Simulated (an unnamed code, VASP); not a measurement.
# HgF2 in two plane-wave programs

Aim: how closely do two programs agree when they are given the same cell, functional and k mesh? The structure shown is the end of the VASP relaxation below.

Main program and level: unnamed code; plane waves, with VASP 6.6.1 beside it; single point at PBEsol and band structure at PBEsol.

### Step 1. Starting point

The cell holds 12 atoms: 8 F and 4 Hg. Cell: a = 3.917 Å, b = 3.917 Å, c = 26.195 Å, α = 90.0°, β = 90.0°, γ = 120.0°. It derives from HgF2. The (1 1 1) slab of HgF2, cut from the database cell (so at first; earlier steps may have moved the atoms). Vacuum lies along c.

### Step 2. VASP: relaxation, PBEsol

This run makes the geometry at which the two programs are then compared.

Lines of VASP's logs that name or quote its potential files are left out.

File INCAR:

```
SYSTEM = HgF2
PREC = Normal
ENCUT = 400
EDIFF = 1E-05
NELM = 120
ISMEAR = 0
SIGMA = 0.05
LREAL = .FALSE.
ALGO = Fast
GGA = PS
NBANDS = 64
LORBIT = 11
LWAVE = .FALSE.
LCHARG = .FALSE.
KPAR = 2
IBRION = 2
NSW = 40
ISIF = 2
EDIFFG = -0.03
POTIM = 0.4
MAXMIX = 40
IDIPOL = 3
LDIPOL = .TRUE.
DIPOL = 0.5 0.5 0.5
```

File POSCAR:

```
HgF2
1.0
    3.9173715678      0.0000000000      0.0000000000
   -1.9586857839      3.3925432938      0.0000000000
    0.0000000000      0.0000000000     26.1948217196
F Hg
8 4
Selective dynamics
Direct
    0.0000000000      0.0000000000      0.2863161300  F F F
    0.3333333300      0.6666666700      0.3473686600  F F F
    0.6666666700      0.3333333300      0.4084212000  F F F
    0.0000000000      0.0000000000      0.4694737300  F F F
    0.3333333300      0.6666666700      0.5305262700  T T T
    0.6666666700      0.3333333300      0.5915788000  T T T
    0.0000000000      0.0000000000      0.6526313400  T T T
    0.3333333300      0.6666666700      0.7136838700  T T T
    0.6666666700      0.3333333300      0.3168424000  F F F
    0.3333333300      0.6666666700      0.4389474700  F F F
    0.0000000000      0.0000000000      0.5610525300  T T T
    0.6666666700      0.3333333300      0.6831576000  T T T
```

File KPOINTS:

```
Automatic mesh
0
Gamma
6 6 1
0 0 0
```

PAW data sets: F and Hg (PBE family, release 64).

Launch:

```console
$ mpirun -np 2 vasp_std
```

Numbers of over 12 decimals in the logs are rounded to 6 here.

Output:

```text
[banner, memory and clock lines left out]
running    2 mpi-ranks, on    1 nodes
 distrk:  each k-point on    1 cores,    2 groups
 distr:  one band on    1 cores,    1 groups

 POSCAR found type information on POSCAR F Hg
 POSCAR found :  2 types and      12 ions
|                                                                             |
|               ----> ADVICE to this user running VASP <----                  |
|                                                                             |
|     You enforced a specific xc type in the INCAR file but a different       |
|     [... a line on the potential file left out ...]
|     I HOPE YOU KNOW WHAT YOU ARE DOING!                                     |
|                                                                             |

 LDA part: xc-table for (Slater+PW92), standard interpolation
 POSCAR, INCAR and KPOINTS ok, starting setup
 FFT: planning ... GRIDC
 FFT: planning ... GRID_SOFT
 FFT: planning ... GRID
 WAVECAR not read
 entering main loop
       N       E                     dE             d eps       ncg     rms          rms(c)
DAV:   1     0.888177172531E+03    0.88818E+03   -0.46147E+04   920   0.119E+03
DAV:   2     0.402395540315E+02   -0.84794E+03   -0.82100E+03  1072   0.357E+02
DAV:   3    -0.391886429046E+02   -0.79428E+02   -0.78723E+02  1032   0.113E+02
DAV:   4    -0.403546082826E+02   -0.11660E+01   -0.11645E+01   992   0.146E+01
DAV:   5    -0.403697410587E+02   -0.15133E-01   -0.15132E-01   992   0.150E+00    0.201E+01
RMM:   6    -0.345697224015E+02    0.58000E+01   -0.21221E+01   896   0.169E+01    0.193E+01
RMM:   7    -0.344917676477E+02    0.77955E-01   -0.14087E+00   896   0.472E+00    0.112E+01
RMM:   8    -0.343097112223E+02    0.18206E+00   -0.41953E-01   896   0.312E+00    0.616E+00
RMM:   9    -0.342883382811E+02    0.21373E-01   -0.90958E-02   896   0.187E+00    0.112E+00
RMM:  10    -0.342851156713E+02    0.32226E-02   -0.31229E-02   896   0.585E-01    0.884E-01
RMM:  11    -0.342860650555E+02   -0.94938E-03   -0.68890E-03   897   0.412E-01    0.677E-02
RMM:  12    -0.342864122771E+02   -0.34722E-03   -0.14902E-03   896   0.103E-01    0.160E-01
RMM:  13    -0.342864091740E+02    0.31031E-05   -0.45773E-04   856   0.998E-02    0.136E-02
RMM:  14    -0.342864274405E+02   -0.18267E-04   -0.78767E-05   701   0.317E-02    0.216E-02
RMM:  15    -0.342864396535E+02   -0.12213E-04   -0.22686E-05   601   0.172E-02    0.457E-03
RMM:  16    -0.342864463070E+02   -0.66534E-05   -0.38539E-06   492   0.609E-03
   1 F= -.34286446E+02 E0= -.34286446E+02  d E =-.342864E+02
[... from here on, the cycles between the ionic steps are left out ...]
   2 F= -.34287943E+02 E0= -.34287943E+02  d E =-.149663E-02
   3 F= -.34290047E+02 E0= -.34290047E+02  d E =-.360068E-02
   4 F= -.34290105E+02 E0= -.34290105E+02  d E =-.365842E-02
   5 F= -.34290820E+02 E0= -.34290820E+02  d E =-.715680E-03
   6 F= -.34291268E+02 E0= -.34291268E+02  d E =-.116298E-02
   7 F= -.34291864E+02 E0= -.34291864E+02  d E =-.595821E-03
   8 F= -.34293153E+02 E0= -.34293153E+02  d E =-.188525E-02
   9 F= -.34293046E+02 E0= -.34293046E+02  d E =-.177802E-02
  10 F= -.34293583E+02 E0= -.34293583E+02  d E =-.231576E-02
  11 F= -.34293946E+02 E0= -.34293946E+02  d E =-.362895E-03
  12 F= -.34294603E+02 E0= -.34294603E+02  d E =-.101925E-02
  13 F= -.34293961E+02 E0= -.34293961E+02  d E =-.377332E-03
 curvature:  37.75 expect dE= 0.122E-01 dE for cont linesearch  0.174E-02
 ZBRENT: bracketing found
 ZBRENT: interpolating
 opt :   2.6178  next Energy=   -34.294762 (dE=-0.118E-02)
 bond charge predicted
       N       E                     dE             d eps       ncg     rms          rms(c)
DAV:   1    -0.342896369889E+02    0.43195E-02   -0.53865E+00   912   0.991E+00    0.291E-01
RMM:   2    -0.342945228743E+02   -0.48859E-02   -0.53754E-02   891   0.100E+00    0.679E-02
RMM:   3    -0.342946003923E+02   -0.77518E-04   -0.31854E-03   886   0.271E-01    0.166E-02
RMM:   4    -0.342946466305E+02   -0.46238E-04   -0.45006E-04   868   0.903E-02    0.112E-02
RMM:   5    -0.342946545839E+02   -0.79534E-05   -0.71921E-05   749   0.338E-02
  14 F= -.34294655E+02 E0= -.34294655E+02  d E =-.107113E-02
 curvature:  -3.46 expect dE=-0.253E-03 dE for cont linesearch -0.202E-04
 trial: gam=-0.11070 g(F)=  0.734E-04 g(S)=  0.000E+00 ort = 0.201E-03 (trialstep = 0.859E+00)
 search vector abs. value=  0.114E-03
 reached required accuracy - stopping structural energy minimisation
```

Parts of OUTCAR (step 2):

```text
ion  position               nearest neighbor table
   1  0.000  0.000  0.286-   9 2.40   9 2.40   9 2.40
   2  0.333  0.667  0.347-   9 2.40   9 2.40   9 2.40  10 2.40
   3  0.667  0.333  0.408-   9 2.40  10 2.40  10 2.40  10 2.40
   4  0.000  0.000  0.469-  10 2.40  10 2.40  10 2.40  11 2.40
   5  0.333  0.667  0.531-  11 2.40  11 2.40  11 2.40  10 2.40
   6  0.667  0.333  0.592-  12 2.40  11 2.40  11 2.40  11 2.40
   7  0.000  0.000  0.653-  12 2.40  12 2.40  12 2.40  11 2.40
   8  0.333  0.667  0.714-  12 2.40  12 2.40  12 2.40
   9  0.667  0.333  0.317-   2 2.40   2 2.40   3 2.40   2 2.40   1 2.40   1 2.40   1 2.40
  10  0.333  0.667  0.439-   4 2.40   4 2.40   4 2.40   5 2.40   3 2.40   3 2.40   3 2.40   2 2.40

  LATTYP: Found a hexagonal cell.
 ALAT       =     3.9173715678
 C/A-ratio  =     6.6868361263

 Subroutine GETGRP returns: Found 12 space group operations
 (whereof  6 operations were pure point group operations)

The static configuration has the point symmetry C_3v.
 The point group associated with its full space group is D_3d.

 Found      7 irreducible k-points:

   k-points           NKPTS =      7   k-points in BZ     NKDIM =      7   number of bands    NBANDS=     64

   dimension x,y,z NGX =    20 NGY =   20 NGZ =  128
   dimension x,y,z NGXF=    40 NGYF=   40 NGZF=  256

   ENCUT  =  400.0 eV  29.40 Ry    5.42 a.u.   6.39  6.39 42.72*2*pi/ulx,y,z

   NELECT =     104.0000    total number of electrons

 k-points in reciprocal lattice and weights: Automatic mesh
   0.00000000  0.00000000  0.00000000       0.028
   0.16666667 -0.00000000  0.00000000       0.167
   0.33333333  0.00000000  0.00000000       0.167
   0.50000000 -0.00000000  0.00000000       0.083
   0.16666667  0.16666667  0.00000000       0.167
   0.33333333  0.16666667  0.00000000       0.333
   0.33333333  0.33333333  0.00000000       0.056

 dipolmoment           0.000000      0.000000     -0.005317 electrons x Angstroem

 average (electrostatic) potential at core
       1 -81.3180       2 -81.7321       3 -81.6441       4 -81.6216       5 -81.6475
       6 -81.6357       7 -81.6977       8 -81.3620       9 -44.4266      10 -44.2261
      11 -44.2634      12 -44.4524

 E-fermi :  -4.3421

 k-point     1 :       0.0000    0.0000    0.0000
  band No.  band energies     occupation
    ...
     48      -4.6735      2.00000
     49      -4.6314      2.00000
     50      -4.6310      2.00000
     51      -4.5924      2.00000
     52      -4.5920      2.00000
     53      -3.5733      0.00000
     54      -2.9224      0.00000
     55      -1.8807      0.00000
     56      -0.7547      0.00000
     57       2.5961      0.00000
    ...

 k-point     2 :       0.1667   -0.0000    0.0000
  band No.  band energies     occupation
    ...
     48      -4.7781      2.00000
     49      -4.7759      2.00000
     50      -4.7339      2.00000
     51      -4.6898      2.00000
     52      -4.6565      2.00000
     53      -2.6904      0.00000
     54      -2.2579      0.00000
     55      -1.4436      0.00000
     56      -0.4826      0.00000
     57       2.9274      0.00000
    ...

 k-point     3 :       0.3333    0.0000    0.0000
  band No.  band energies     occupation
    ...
     48      -4.8842      2.00000
     49      -4.8186      2.00000
     50      -4.7837      2.00000
     51      -4.7317      2.00000
     52      -4.7027      2.00000
     53      -1.1585      0.00000
     54      -0.9680      0.00000
     55      -0.4934      0.00000
     56       0.1102      0.00000
     57       3.6708      0.00000
    ...

  Total      -12.7301009    -12.7301009     -9.1846985      0.0000000      0.0000000      0.0000000
  in kB      -58.5877494    -58.5877494    -42.2707424      0.0000000      0.0000000      0.0000000
  external PRESSURE =     -53.1487471 kB  Pullay stress =       0.0000000 kB

  energy-cutoff  :      400.00
  volume of cell :      348.13
      direct lattice vectors                 reciprocal lattice vectors
     3.917371568  0.000000000  0.000000000     0.255273206  0.147382054  0.000000000
    -1.958685784  3.392543294  0.000000000     0.000000000  0.294764109  0.000000000
     0.000000000  0.000000000 26.194821720     0.000000000  0.000000000  0.038175484

 POSITION                                       TOTAL-FORCE (eV/Angst)
 -----------------------------------------------------------------------------------
      0.00000      0.00000      7.50000        -0.000000      0.000000      0.041427
     -0.00000      2.26170      9.09926         0.000000     -0.000000     -0.143101
      1.95869      1.13085     10.69852         0.000000      0.000000      0.078926
      0.00000      0.00000     12.29778        -0.000000      0.000000      0.060501
     -0.00000      2.26170     13.93053         0.000000     -0.000000     -0.025911
      1.95869      1.13085     15.53753        -0.000000      0.000000      0.005427
     -0.00000      0.00000     17.18455        -0.000000      0.000000     -0.022441
     -0.00000      2.26170     18.76093        -0.000000     -0.000000      0.016810
      1.95869      1.13085      8.29963        -0.000000      0.000000     -0.142153
     -0.00000      2.26170     11.49815         0.000000     -0.000000      0.113405
     -0.00000      0.00000     14.73568        -0.000000      0.000000     -0.003008
      1.95869      1.13085     17.97996         0.000000      0.000000      0.020117
 -----------------------------------------------------------------------------------
    total drift:                                0.000056     -0.000039     -0.043533

  FREE ENERGIE OF THE ION-ELECTRON SYSTEM (eV)
  ---------------------------------------------------
  free  energy   TOTEN  =       -34.2946545839 eV

  energy  without entropy=      -34.2946545839  energy(sigma->0) =      -34.29465458

 reached required accuracy - stopping structural energy minimisation

 vacuum level on the upper side and lower side of the slab         2.774         2.835

 total charge
# of ion       s       p       d       tot
------------------------------------------
    1        1.775   4.273   0.000   6.048
    2        1.778   4.293   0.000   6.071
    3        1.778   4.297   0.000   6.075
    4        1.778   4.293   0.000   6.071
    5        1.778   4.292   0.000   6.070
    6        1.778   4.294   0.000   6.071
    7        1.778   4.290   0.000   6.068
    8        1.776   4.275   0.000   6.050
    9        0.389   0.210   9.554  10.153
   10        0.378   0.225   9.575  10.177
   11        0.377   0.221   9.572  10.169
   12        0.390   0.209   9.551  10.150
--------------------------------------------------
tot         15.753  35.172  38.252  89.177

[... 3 further parts left out ...]
```

CONTCAR:

```
HgF2
   1.00000000000000
     3.9173715678000001    0.0000000000000000    0.0000000000000000
    -1.9586857839000000    3.3925432938000002    0.0000000000000000
     0.0000000000000000    0.0000000000000000   26.1948217196000002
  F               Hg
     8     4
Selective dynamics
Direct
     0.0000000000000000    0.0000000000000000    0.2863161300000030   F   F   F
     0.3333333300000021    0.6666666699999979    0.3473686600000008   F   F   F
     0.6666666699999979    0.3333333300000021    0.4084211999999994   F   F   F
     0.0000000000000000    0.0000000000000000    0.4694737299999971   F   F   F
     0.3333333300000021    0.6666666699999979    0.5318045770456767   T   T   T
     0.6666666699999979    0.3333333300000021    0.5931526422766172   T   T   T
     0.0000000000000000    0.0000000000000000    0.6560284378515188   T   T   T
     0.3333333300000021    0.6666666699999979    0.7162077305600554   T   T   T
     0.6666666699999979    0.3333333300000021    0.3168423999999987   F   F   F
     0.3333333300000021    0.6666666699999979    0.4389474700000022   F   F   F
     0.0000000000000000    0.0000000000000000    0.5625415500149206   T   T   T
     0.6666666699999979    0.3333333300000021    0.6863936894600651   T   T   T
```

The gap is read on the k-mesh alone, so it is an upper bound where the band edges lie off the mesh. The PAW data sets were made with PBE, which is usual practice but a small mismatch for other functionals. The run keeps the 6 symmetry operations of its start, so it cannot find a distortion of lower symmetry.

(Continued in part 2 of 3.)

[Lines on the potential files, build, host, timing and source positions are cut from VASP's logs without a mark.]

[Logs are printed without paths, hosts, clocks, repeated set-up lines and the standing remarks that a program may print on its own settings, such as how far it seeks lower states.]

[Hosts, paths, dates, database ids (printed as entryN), source tags and the programs' standing remarks are cut or masked in the printed files.]
